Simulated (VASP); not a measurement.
**How PAW data sets and SCF threshold change a VASP run on ZrPbO3**

How sensitive are energy and pressure of ZrPbO3 to the PAW data sets and SCF threshold? The series runs use LDA. The PAW data sets tried: minimal 64: Zr_sv Pb O; recommended 64: Zr_sv Pb_d O; recommended 54: Zr_sv Pb_d O; gw 64: Zr_sv_GW Pb_d_GW O_GW; hard 64: Zr_sv Pb_d O_h; soft 64: Zr_sv Pb_d O_s. The SCF threshold tried: EDIFF = 0.01; EDIFF = 0.001; EDIFF = 1E-04; EDIFF = 1E-05; EDIFF = 1E-06; EDIFF = 1E-08. The start is a computed cell from the Materials Project.

Method: LDA; plane waves and PAW (Zr_sv, Pb, O), in the first sound run; inputs show where later runs differ, in VASP 6.6.1.

## (1) The starting structure

The structure is cubic, space group Pm-3m (No. 221). The conventional cell has a = 4.209 Å, b = 4.209 Å, c = 4.209 Å, α = 90.00°, β = 90.00°, γ = 90.00°. Zr has 6 O at 2.10 Å nearest. Nearest to Pb lie 12 O at 2.98 Å. O has 2 Zr at 2.10 Å nearest. Farther neighbours and most contacts between anions are not listed.

## (2) PAW data sets: minimal 64: Zr sv Pb O

Data sets differ in which electrons are valence and how hard the partial waves are. LDA, the lowest rung, knows the local density alone.

Contents of INCAR:

```
SYSTEM = ZrPbO3
PREC = Accurate
ENCUT = 520
EDIFF = 1E-06
NELM = 100
ISMEAR = -1
SIGMA = 0.05
LREAL = .FALSE.
ALGO = Normal
GGA = CA
NBANDS = 23
LASPH = .TRUE.
LORBIT = 11
LWAVE = .FALSE.
LCHARG = .FALSE.
KPAR = 4
ISIF = 2
```

Contents of POSCAR:

```
ZrPbO3
1.0
    4.2089330000      0.0000000000      0.0000000000
    0.0000000000      4.2089330000      0.0000000000
    0.0000000000      0.0000000000      4.2089330000
Zr Pb O
1 1 3
Direct
    0.0000000000      0.0000000000      0.0000000000
    0.5000000000      0.5000000000      0.5000000000
    0.5000000000      0.0000000000      0.0000000000
    0.0000000000      0.0000000000      0.5000000000
    0.0000000000      0.5000000000      0.0000000000
```

Contents of KPOINTS:

```
Automatic mesh
0
Gamma
6 6 6
0 0 0
```

The projector-augmented-wave data sets are Zr_sv, Pb and O (PBE family, release 64).

Started as:

```bash
$ mpirun -np 4 vasp_std
```

The program printed:

```text
[banner, memory and clock lines left out]
running    4 mpi-ranks, on    1 nodes
 distrk:  each k-point on    1 cores,    4 groups
 distr:  one band on    1 cores,    1 groups

 POSCAR found type information on POSCAR ZrPbO
 POSCAR found :  3 types and       5 ions
|                                                                             |
|               ----> ADVICE to this user running VASP <----                  |
|                                                                             |
|     You enforced a specific xc type in the INCAR file but a different       |
|     [... a line on the potential file left out ...]
|     I HOPE YOU KNOW WHAT YOU ARE DOING!                                     |
|                                                                             |

 LDA part: xc-table for (Slater(with rela. corr.)+CA(PZ))
 , standard interpolation
 POSCAR, INCAR and KPOINTS ok, starting setup
 FFT: planning ... GRIDC
 FFT: planning ... GRID_SOFT
 FFT: planning ... GRID
 WAVECAR not read
 entering main loop
       N       E                     dE             d eps       ncg     rms          rms(c)
DAV:   1     0.262795891784E+03    0.26280E+03   -0.17745E+04   920   0.141E+03
DAV:   2    -0.321957608502E+02   -0.29499E+03   -0.28291E+03  1266   0.334E+02
DAV:   3    -0.500472546052E+02   -0.17851E+02   -0.17757E+02  1186   0.859E+01
DAV:   4    -0.512148745746E+02   -0.11676E+01   -0.11672E+01  1491   0.147E+01
DAV:   5    -0.512219152606E+02   -0.70407E-02   -0.70406E-02  1175   0.138E+00    0.286E+01
DAV:   6    -0.436573685481E+02    0.75645E+01   -0.40686E+01   934   0.439E+01    0.135E+01
DAV:   7    -0.433305389792E+02    0.32683E+00   -0.37513E+00   936   0.120E+01    0.900E+00
DAV:   8    -0.432027392303E+02    0.12780E+00   -0.36316E-01  1145   0.438E+00    0.127E+00
DAV:   9    -0.432037366492E+02   -0.99742E-03   -0.35671E-02  1118   0.930E-01    0.128E+00
DAV:  10    -0.432037286060E+02    0.80432E-05   -0.18241E-03  1073   0.359E-01    0.744E-01
DAV:  11    -0.432037112438E+02    0.17362E-04   -0.60824E-04  1179   0.221E-01    0.173E-01
DAV:  12    -0.432037002946E+02    0.10949E-04   -0.17282E-05  1191   0.288E-02    0.112E-01
DAV:  13    -0.432036947134E+02    0.55812E-05   -0.17290E-05   928   0.205E-02    0.112E-02
DAV:  14    -0.432036947543E+02   -0.40925E-07   -0.16656E-06   687   0.588E-03
   1 F= -.43203695E+02 E0= -.43203695E+02  d E =-.920657E-10
```

It took 8.8 s on 4 MPI ranks of AMD EPYC 7R43, shared host; peak memory 0.59 GiB; 32 s of CPU time.

Lines that name or quote the potential files are left out of all logs, and their timing lines are given in words.

From OUTCAR (step 2):

```text
ion  position               nearest neighbor table
   1  0.000  0.000  0.000-   3 2.10   4 2.10   5 2.10   4 2.10   5 2.10   3 2.10   2 3.65   2 3.65
                             2 3.65   2 3.65   2 3.65   2 3.65   2 3.65   2 3.65
   2  0.500  0.500  0.500-   3 2.98   4 2.98   5 2.98   3 2.98   5 2.98   3 2.98   4 2.98   3 2.98
                             4 2.98   5 2.98   5 2.98   4 2.98   1 3.65   1 3.65   1 3.65   1 3.65
   3  0.500  0.000  0.000-   1 2.10   1 2.10   2 2.98   2 2.98   2 2.98   2 2.98
   4  0.000  0.000  0.500-   1 2.10   1 2.10   2 2.98   2 2.98   2 2.98   2 2.98
   5  0.000  0.500  0.000-   1 2.10   1 2.10   2 2.98   2 2.98   2 2.98   2 2.98

  LATTYP: Found a simple cubic cell.
 ALAT       =     4.2089330000

 Subroutine GETGRP returns: Found 48 space group operations
 (whereof 48 operations were pure point group operations)

The static configuration has the point symmetry O_h .

 Found     20 irreducible k-points:

   k-points           NKPTS =     20   k-points in BZ     NKDIM =     20   number of bands    NBANDS=     23

   dimension x,y,z NGX =    32 NGY =   32 NGZ =   32
   dimension x,y,z NGXF=    64 NGYF=   64 NGZF=   64

   ENCUT  =  520.0 eV  38.22 Ry    6.18 a.u.   7.83  7.83  7.83*2*pi/ulx,y,z

   NELECT =      34.0000    total number of electrons

 k-points in reciprocal lattice and weights: Automatic mesh
   0.00000000  0.00000000  0.00000000       0.005
   0.16666667  0.00000000  0.00000000       0.028
   0.33333333  0.00000000  0.00000000       0.028
   0.50000000  0.00000000  0.00000000       0.014
   0.16666667  0.16666667  0.00000000       0.056
   0.33333333  0.16666667  0.00000000       0.111
   0.50000000  0.16666667  0.00000000       0.056
   0.33333333  0.33333333  0.00000000       0.056
   0.50000000  0.33333333  0.00000000       0.056
[...]
0.50000000  0.50000000  0.33333333       0.028
   0.50000000  0.50000000  0.50000000       0.005

 average (electrostatic) potential at core
       1 -77.7465       2 -42.5670       3 -69.1197       4 -69.1197       5 -69.1197

 E-fermi :   4.8547

 k-point     1 :       0.0000    0.0000    0.0000
  band No.  band energies     occupation
    ...
     13       2.8181      2.00000
     14       2.8181      2.00000
     15       3.3216      2.00000
     16       3.3216      2.00000
     17       3.3216      2.00000
     18       7.2861      0.00000
     19       7.2861      0.00000
     20       7.2861      0.00000
     21       9.8214      0.00000
     22       9.8214      0.00000
    ...

 k-point     2 :       0.1667    0.0000    0.0000
  band No.  band energies     occupation
    ...
     13       2.6340      2.00000
     14       2.7529      2.00000
     15       2.7811      2.00000
     16       3.2818      2.00000
     17       3.2818      2.00000
     18       7.2978      0.00000
     19       7.7758      0.00000
     20       7.7758      0.00000
     21       8.6038      0.00000
     22       9.6980      0.00000
    ...

 k-point     3 :       0.3333    0.0000    0.0000
  band No.  band energies     occupation
    ...
     13       2.3287      2.00000
     14       2.6278      2.00000
     15       3.0580      2.00000
     16       3.2816      2.00000
     17       3.2816      2.00000
     18       6.8709      0.00000
     19       7.3216      0.00000
     20       8.4799      0.00000
     21       8.4799      0.00000
     22       9.7181      0.00000
    ...

  Total       -5.2335758     -5.2335758     -5.2335758      0.0000000      0.0000000     -0.0000000
  in kB     -112.4587009   -112.4587009   -112.4587009      0.0000000      0.0000000     -0.0000000
  external PRESSURE =    -112.4587009 kB  Pullay stress =       0.0000000 kB

  energy-cutoff  :      520.00
  volume of cell :       74.56
      direct lattice vectors                 reciprocal lattice vectors
     4.208933000  0.000000000  0.000000000     0.237589907  0.000000000  0.000000000
     0.000000000  4.208933000  0.000000000     0.000000000  0.237589907  0.000000000
     0.000000000  0.000000000  4.208933000     0.000000000  0.000000000  0.237589907

 POSITION                                       TOTAL-FORCE (eV/Angst)
 -----------------------------------------------------------------------------------
      0.00000      0.00000      0.00000         0.000000      0.000000      0.000000
      2.10447      2.10447      2.10447         0.000000      0.000000      0.000000
      2.10447      0.00000      0.00000         0.000000      0.000000      0.000000
      0.00000      0.00000      2.10447         0.000000      0.000000      0.000000
      0.00000      2.10447      0.00000         0.000000      0.000000      0.000000
 -----------------------------------------------------------------------------------
    total drift:                                0.000000      0.000000     -0.000000

  FREE ENERGIE OF THE ION-ELECTRON SYSTEM (eV)
  ---------------------------------------------------
  free  energy   TOTEN  =       -43.2036947543 eV

  energy  without entropy=      -43.2036947542  energy(sigma->0) =      -43.20369475

 total charge
# of ion       s       p       d       tot
------------------------------------------
    1        2.199   6.076   1.403   9.678
    2        1.819   0.610   0.092   2.522
    3        1.555   3.414   0.000   4.970
    4        1.555   3.414   0.000   4.970
    5        1.555   3.414   0.000   4.970
--------------------------------------------------
tot          8.685  16.930   1.495  27.110

[... 3 further parts left out ...]
```

The gap is read on the k-mesh alone, so it is an upper bound where the band edges lie off the mesh. Spin-orbit coupling is off here; with elements this heavy it splits and shifts levels by tenths of an eV or more. The PAW data sets were made with PBE, though LDA sets exist; this is a small mismatch. The data set Pb keeps the semicore shell frozen, which is cheaper and a little less accurate.

This step gave:

```
SCF cycles                     : 14
electrons                      : 34
bands                          : 23
irreducible k-points           : 20
symmetry operations            : 48
free energy (TOTEN)            : -43.20 eV
Fermi energy                   : 4.855 eV
pressure                       : -11.25 GPa
metallic                       : no
valence top at k               : 0.5, 0.5, 0
conduction bottom at k         : 0.5, 0, 0
least direct gap at k          : 0.5, 0, 0
gap on the k-mesh              : 2.157 eV
least direct gap on the k-mesh : 2.298 eV
```

The series starts at -8.6407 eV an atom and -11.25 GPa, after 14 cycles in 8.8 s.

## (3) PAW data sets: recommended 64: Zr sv Pb d O

This step: LDA; plane waves and PAW (Zr_sv, Pb_d, O) (VASP 6.6.1).

INCAR, as its differences from that of step 2:

```diff
@@ -10,3 +10,3 @@
 GGA = CA
-NBANDS = 23
+NBANDS = 28
 LASPH = .TRUE.
```

POSCAR is that of step 2.

KPOINTS is that of step 2.

Potentials, in the order of the species: Zr_sv, Pb_d and O (PBE family, release 64).

Started as:

```bash
$ mpirun -np 4 vasp_std
```

The program printed:

```text
[banner, memory and clock lines left out]
running    4 mpi-ranks, on    1 nodes
[...]
[... a notice as in an earlier step ...]

 LDA part: xc-table for (Slater(with rela. corr.)+CA(PZ))
 , standard interpolation
 POSCAR, INCAR and KPOINTS ok, starting setup
[...]
entering main loop
       N       E                     dE             d eps       ncg     rms          rms(c)
DAV:   1     0.533644147144E+03    0.53364E+03   -0.22906E+04  1120   0.178E+03
DAV:   2     0.114882653962E+02   -0.52216E+03   -0.49911E+03  1256   0.483E+02
DAV:   3    -0.479988597190E+02   -0.59487E+02   -0.57801E+02  1408   0.172E+02
DAV:   4    -0.510924027448E+02   -0.30935E+01   -0.30871E+01  1812   0.361E+01
[...]
DAV:  11    -0.431395953459E+02    0.82964E-04   -0.90480E-04  1352   0.411E-01    0.747E-02
DAV:  12    -0.431395864567E+02    0.88892E-05   -0.69433E-05  1564   0.100E-01    0.575E-03
DAV:  13    -0.431395873817E+02   -0.92499E-06   -0.73215E-06  1648   0.207E-02
   1 F= -.43139587E+02 E0= -.43139587E+02  d E =-.923803E-10
```

Run time: 9.6 s. Hardware: 4 MPI ranks; peak memory 0.6 GiB; 36 s of CPU time.

OUTCAR, selected parts (step 3):

```text
  Total       -4.9582356     -4.9582356     -4.9582356     -0.0000000      0.0000000     -0.0000000
  in kB     -106.5422104   -106.5422104   -106.5422104     -0.0000000      0.0000000     -0.0000000
  external PRESSURE =    -106.5422104 kB  Pullay stress =       0.0000000 kB

  FREE ENERGIE OF THE ION-ELECTRON SYSTEM (eV)
  ---------------------------------------------------
  free  energy   TOTEN  =       -43.1395873817 eV

  energy  without entropy=      -43.1395873816  energy(sigma->0) =      -43.13958738

[... 2 parts as in an earlier step ...]

[... 2 further parts left out ...]
[key lines of the parts left out:]
E-fermi :   5.7996
```

With 44 valence electrons the pressure is -10.65 GPa, +0.59 GPa from the first of the series, after 13 cycles in 9.6 s.

## (4) PAW data sets: recommended 54: Zr sv Pb d O

INCAR is that of step 3.

POSCAR is that of step 3.

KPOINTS is that of step 3.

The projector-augmented-wave data sets are Zr_sv, Pb_d and O (PBE family, release 54).

Started as:

```bash
$ mpirun -np 4 vasp_std
```

The program printed:

```text
[... set-up lines as in an earlier step ...]
 entering main loop
       N       E                     dE             d eps       ncg     rms          rms(c)
[... 13 cycles as in an earlier step ...]
   1 F= -.43139587E+02 E0= -.43139587E+02  d E =-.923803E-10
```

Elapsed: 9.6 s, on 4 MPI ranks; peak memory 0.61 GiB; 36 s of CPU time.

OUTCAR, selected parts (step 4):

```text
[... 6 parts as in an earlier step ...]

[... 1 further part left out ...]
[key lines of the parts left out:]
E-fermi :   5.7996
```

With 44 valence electrons the pressure is -10.65 GPa, +0.59 GPa from the first of the series, after 13 cycles in 9.6 s.

## (5) PAW data sets: GW 64: Zr sv GW Pb d GW O GW

This step: LDA; plane waves and PAW (Zr_sv_GW, Pb_d_GW, O_GW) (VASP 6.6.1).

INCAR, as its differences from that of step 4:

```diff
@@ -2,3 +2,3 @@
 PREC = Accurate
-ENCUT = 520
+ENCUT = 540
 EDIFF = 1E-06
@@ -10,3 +10,3 @@
 GGA = CA
-NBANDS = 28
+NBANDS = 29
 LASPH = .TRUE.
```

POSCAR is that of step 4.

KPOINTS is that of step 4.

PAW data sets: Zr_sv_GW, Pb_d_GW and O_GW (PBE family, release 64).

Started as:

```bash
$ mpirun -np 4 vasp_std
```

The program printed:

```text
[... set-up lines as in an earlier step ...]
 entering main loop
       N       E                     dE             d eps       ncg     rms          rms(c)
DAV:   1     0.531003547847E+03    0.53100E+03   -0.26546E+04  1820   0.235E+03
DAV:   2     0.632262667960E+00   -0.53037E+03   -0.50489E+03  1815   0.830E+02
DAV:   3    -0.523330893058E+02   -0.52965E+02   -0.51627E+02  1824   0.211E+02
DAV:   4    -0.543126042583E+02   -0.19795E+01   -0.19643E+01  1758   0.443E+01
[...]
DAV:  12    -0.450398017782E+02   -0.17691E-04   -0.41844E-04  1897   0.181E-01    0.879E-03
DAV:  13    -0.450398016124E+02    0.16572E-06   -0.22849E-05  1954   0.534E-02    0.601E-03
DAV:  14    -0.450398012508E+02    0.36164E-06   -0.29939E-06  1305   0.176E-02
   1 F= -.45039801E+02 E0= -.45039801E+02  d E =-.535802E-10
```

It took 16 s on 4 MPI ranks; peak memory 0.71 GiB.

OUTCAR, selected parts (step 5):

```text
  Total       -5.1928733     -5.1928733     -5.1928733      0.0000000     -0.0000000      0.0000000
  in kB     -111.5840886   -111.5840886   -111.5840886      0.0000000     -0.0000000      0.0000000
  external PRESSURE =    -111.5840886 kB  Pullay stress =       0.0000000 kB

  FREE ENERGIE OF THE ION-ELECTRON SYSTEM (eV)
  ---------------------------------------------------
  free  energy   TOTEN  =       -45.0398012508 eV

  energy  without entropy=      -45.0398012507  energy(sigma->0) =      -45.03980125

[... 1 part as in an earlier step ...]

[... 3 further parts left out ...]
[key lines of the parts left out:]
E-fermi :   4.3876
```

With 46 valence electrons the pressure is -11.16 GPa, +0.09 GPa from the first of the series, after 14 cycles in 16 s.

## (6) PAW data sets: hard 64: Zr sv Pb d O h

This step: LDA; plane waves and PAW (Zr_sv, Pb_d, O_h) (VASP 6.6.1).

INCAR, as its differences from that of step 5:

```diff
@@ -2,3 +2,3 @@
 PREC = Accurate
-ENCUT = 540
+ENCUT = 1000
 EDIFF = 1E-06
@@ -10,3 +10,3 @@
 GGA = CA
-NBANDS = 29
+NBANDS = 28
 LASPH = .TRUE.
```

POSCAR is that of step 5.

KPOINTS is that of step 5.

Potentials, in the order of the species: Zr_sv, Pb_d and O_h (PBE family, release 64).

Started as:

```bash
$ mpirun -np 4 vasp_std
```

The program printed:

```text
[... set-up lines as in an earlier step ...]
 entering main loop
       N       E                     dE             d eps       ncg     rms          rms(c)
DAV:   1     0.730125149020E+03    0.73013E+03   -0.33156E+04  1120   0.288E+03
DAV:   2     0.879033059341E+02   -0.64222E+03   -0.62050E+03  1204   0.657E+02
DAV:   3    -0.407469700196E+02   -0.12865E+03   -0.12252E+03  1656   0.236E+02
DAV:   4    -0.509222240150E+02   -0.10175E+02   -0.10111E+02  1796   0.624E+01
[...]
DAV:  12    -0.431656990039E+02    0.63523E-05   -0.18143E-04  1868   0.155E-01    0.144E-02
DAV:  13    -0.431656984450E+02    0.55897E-06   -0.14395E-05  1688   0.364E-02    0.495E-03
DAV:  14    -0.431656984423E+02    0.26630E-08   -0.16833E-06   860   0.904E-03
   1 F= -.43165698E+02 E0= -.43165698E+02  d E =-.881261E-10
```

The job ended after 37 s (4 MPI ranks; peak memory 1.2 GiB).

OUTCAR, selected parts (step 6):

```text
  Total       -4.8857809     -4.8857809     -4.8857809      0.0000000      0.0000000     -0.0000000
  in kB     -104.9853100   -104.9853100   -104.9853100      0.0000000      0.0000000     -0.0000000
  external PRESSURE =    -104.9853100 kB  Pullay stress =       0.0000000 kB

 POSITION                                       TOTAL-FORCE (eV/Angst)
 -----------------------------------------------------------------------------------
      0.00000      0.00000      0.00000         0.000000      0.000000      0.000000
      2.10447      2.10447      2.10447         0.000000      0.000000      0.000000
      2.10447      0.00000      0.00000         0.000000      0.000000      0.000000
      0.00000      0.00000      2.10447         0.000000      0.000000      0.000000
      0.00000      2.10447      0.00000         0.000000      0.000000      0.000000
 -----------------------------------------------------------------------------------
    total drift:                                0.000000     -0.000000      0.000000

  FREE ENERGIE OF THE ION-ELECTRON SYSTEM (eV)
  ---------------------------------------------------
  free  energy   TOTEN  =       -43.1656984423 eV

  energy  without entropy=      -43.1656984422  energy(sigma->0) =      -43.16569844

[... 1 part as in an earlier step ...]

[... 2 further parts left out ...]
[key lines of the parts left out:]
E-fermi :   6.1105
```

With 44 valence electrons the pressure is -10.50 GPa, +0.75 GPa from the first of the series, after 14 cycles in 37 s.

## (7) PAW data sets: soft 64: Zr sv Pb d O s

This step: LDA; plane waves and PAW (Zr_sv, Pb_d, O_s) (VASP 6.6.1).

INCAR, as its differences from that of step 6:

```diff
@@ -2,3 +2,3 @@
 PREC = Accurate
-ENCUT = 1000
+ENCUT = 400
 EDIFF = 1E-06
```

POSCAR is that of step 6.

KPOINTS is that of step 6.

Potentials, in the order of the species: Zr_sv, Pb_d and O_s (PBE family, release 64).

Started as:

```bash
$ mpirun -np 4 vasp_std
```

The program printed:

```text
[... set-up lines as in an earlier step ...]
 entering main loop
       N       E                     dE             d eps       ncg     rms          rms(c)
DAV:   1     0.465152759708E+03    0.46515E+03   -0.19669E+04  1120   0.147E+03
DAV:   2    -0.106164595058E+02   -0.47577E+03   -0.45828E+03  1192   0.457E+02
DAV:   3    -0.492210307952E+02   -0.38605E+02   -0.38133E+02  1328   0.154E+02
DAV:   4    -0.512169026366E+02   -0.19959E+01   -0.19928E+01  1936   0.287E+01
[...]
DAV:  11    -0.431338422480E+02    0.64325E-05   -0.43852E-04  1660   0.183E-01    0.812E-02
DAV:  12    -0.431338463653E+02   -0.41173E-05   -0.47837E-05  1488   0.622E-02    0.184E-02
DAV:  13    -0.431338464007E+02   -0.35483E-07   -0.15905E-06  1040   0.859E-03
   1 F= -.43133846E+02 E0= -.43133846E+02  d E =-.100744E-09
```

Wall time 7.8 s (4 MPI ranks); peak memory 0.47 GiB; 29 s of CPU time.

From OUTCAR (step 7):

```text
  Total       -4.9365570     -4.9365570     -4.9365570     -0.0000000     -0.0000000     -0.0000000
  in kB     -106.0763824   -106.0763824   -106.0763824     -0.0000000     -0.0000000     -0.0000000
  external PRESSURE =    -106.0763824 kB  Pullay stress =       0.0000000 kB

  FREE ENERGIE OF THE ION-ELECTRON SYSTEM (eV)
  ---------------------------------------------------
  free  energy   TOTEN  =       -43.1338464007 eV

  energy  without entropy=      -43.1338464006  energy(sigma->0) =      -43.13384640

[... 2 parts as in an earlier step ...]

[... 2 further parts left out ...]
[key lines of the parts left out:]
E-fermi :   6.0233
```

With 44 valence electrons the pressure is -10.61 GPa, +0.64 GPa from the first of the series, after 13 cycles in 7.8 s.

(Continued in part 2 of 2.)

[Lines on the potential files, build, host, timing and source positions are cut from VASP's logs without a mark.]

[Logs are printed without paths, hosts, clocks, repeated set-up lines and the standing remarks that a program may print on its own settings, such as how far it seeks lower states.]

[Hosts, paths, dates, database ids (printed as entryN), source tags and the programs' standing remarks are cut or masked in the printed files.]

[A measured line is paired with the nearest computed mode of its activity, which favours agreement.]

[In band tables of VASP the shares of atoms and orbitals are scaled to a sum of 1 inside the atoms' spheres.]
